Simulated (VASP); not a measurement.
# Settings for ZnS: cohesive energy

ZnS, F-43m (no. 216), 2 atoms in the cell. PBE; PAW potentials Zn, S (PBE set). VASP 6.6.1.

Wanted: cohesive energy within 0.01 eV/atom.

Starting geometry: cell relaxed first with the same functional.

The series start from Cutoff ENCUT (eV): 360; box of the atom (Å): 12; SIGMA of the atom: 0.002; ALGO of the atom: All; k spacing (1/Å): 0.3; SIGMA of the crystal: 0.05; PREC: Accurate. Each series keeps the choices made before it, and each single choice may use up half of a tolerance. Times cover all steps of a run.

## Cutoff ENCUT (eV)

| Cutoff ENCUT (eV) | Cohesive energy (eV/atom) |
|---|---|
| 280 | 2.881 |
| 320 | 2.884 |
| 360 | 2.884 |
| 500 (reference) | 2.884 |

Chosen: 280, the loosest value from which every tighter one stays within half of the tolerance.

## Box of the atom (Å)

| Box of the atom (Å) | Cohesive energy (eV/atom) | Time (s) |
|---|---|---|
| 8 | 2.876 | 42 |
| 10 | 2.881 | 58 |
| 12 | 2.881 | 101 |
| 15 (reference) | 2.882 | 171 |

Chosen: 10.

## ALGO of the atom

| ALGO of the atom | Cohesive energy (eV/atom) |
|---|---|
| All | 2.881 |
| Normal | 2.962 |
| Normal, gentle mixing | 2.962 |
| Damped | 2.881 |

Chosen: Damped; it ran faster than the first row here, though the host's load varied.

## k spacing (1/Å)

| k spacing (1/Å) | Cohesive energy (eV/atom) | Time (s) |
|---|---|---|
| 0.55 | 2.858 | 64 |
| 0.4 | 2.875 | 64 |
| 0.3 | 2.881 | 65 |
| 0.2 (reference) | 2.881 | 67 |

Chosen: 0.3.

## PREC

| PREC | Cohesive energy (eV/atom) |
|---|---|
| Accurate | 2.881 |
| Normal | 2.881 |

Chosen: Normal; it ran faster than the first row here, though the host's load varied.

Also changed on the way: SIGMA of the atom: 0.1; SIGMA of the crystal: 0.2.

## All choices together

| Input | Cohesive energy (eV/atom) |
|---|---|
| program defaults with spin kept, atom in an 8 A box (naive) | 2.930 |
| chosen settings | 2.881 |
| reference settings throughout | 2.884 |

The tolerance is met.

## The input

INCAR.step1:
```
  ALGO = Damped
  EDIFF = 1E-6
  ENCUT = 280
  GGA = PE
  ISMEAR = 0
  ISPIN = 2
  ISYM = 0
  LASPH = True
  LCHARG = False
  LMAXMIX = 4
  LREAL = False
  LWAVE = False
  MAGMOM = 0
  NBANDS = 12
  NELM = 300
  PREC = Normal
  SIGMA = 0.1
  TIME = 0.3
```

INCAR.step2, as INCAR.step1 but for:
```
- MAGMOM = 0
- NBANDS = 12
+ MAGMOM = 2
+ NBANDS = 9
```

INCAR.step3:
```
  ALGO = Normal
  EDIFF = 1E-6
  ENCUT = 280
  GGA = PE
  ISMEAR = 0
  KPAR = 4
  LASPH = True
  LCHARG = False
  LREAL = False
  LWAVE = False
  NELM = 120
  PREC = Normal
  SIGMA = 0.2
```

KPOINTS.step1:
```
Automatic mesh
0
Gamma
  1 1 1
  0 0 0
```

KPOINTS.step3:
```
Automatic mesh
0
Gamma
  7 7 7
  0 0 0
```

POSCAR.step1:
```
Zn
1.0
   10.0000000000      0.0000000000      0.0000000000
    0.0000000000     10.4000000000      0.0000000000
    0.0000000000      0.0000000000     10.8000000000
Zn
1
Direct
    0.5000000000      0.5000000000      0.5000000000
```

POSCAR.step2:
```
S
1.0
   10.0000000000      0.0000000000      0.0000000000
    0.0000000000     10.4000000000      0.0000000000
    0.0000000000      0.0000000000     10.8000000000
S
1
Direct
    0.5000000000      0.5000000000      0.5000000000
```

POSCAR.step3:
```
ZnS
1.0
    3.8476699959      0.0000000000      0.0000000000
    1.9238349980      3.3321799619      0.0000000000
    1.9238349980      1.1107266540      3.1416093962
Zn S
1 1
Direct
    0.7500000000      0.7500000000      0.7500000000
    0.0000000000      0.0000000000      0.0000000000
```

Commands (each step's output is kept before the next begins):
```
cat potpaw_PBE.64/Zn/POTCAR > POTCAR
cp INCAR.step1 INCAR
cp KPOINTS.step1 KPOINTS
cp POSCAR.step1 POSCAR
mpirun -np 4 vasp_gam > vasp.out
cat potpaw_PBE.64/S/POTCAR > POTCAR
rm WAVECAR CHG
cp INCAR.step2 INCAR
cp POSCAR.step2 POSCAR
mpirun -np 4 vasp_gam > vasp.out
cat potpaw_PBE.64/Zn/POTCAR potpaw_PBE.64/S/POTCAR > POTCAR
rm WAVECAR CHG
cp INCAR.step3 INCAR
cp KPOINTS.step3 KPOINTS
cp POSCAR.step3 POSCAR
mpirun -np 4 vasp_std > vasp.out
```

The chosen input took VASP 6.6.1 30 s on 4 cores (Intel Xeon Platinum 8259CL @ 2.50GHz (Skylake/Cascade Lake)), a shared host.

## An input that fails: free atom without spin

It runs to its end, but against the unchanged starting input it is off by 0.527 eV/atom in the cohesive energy.

Changes against the starting input:
```
(step 1)
- ISPIN = 2
- MAGMOM = 0
(step 2)
- ISPIN = 2
- MAGMOM = 2
```
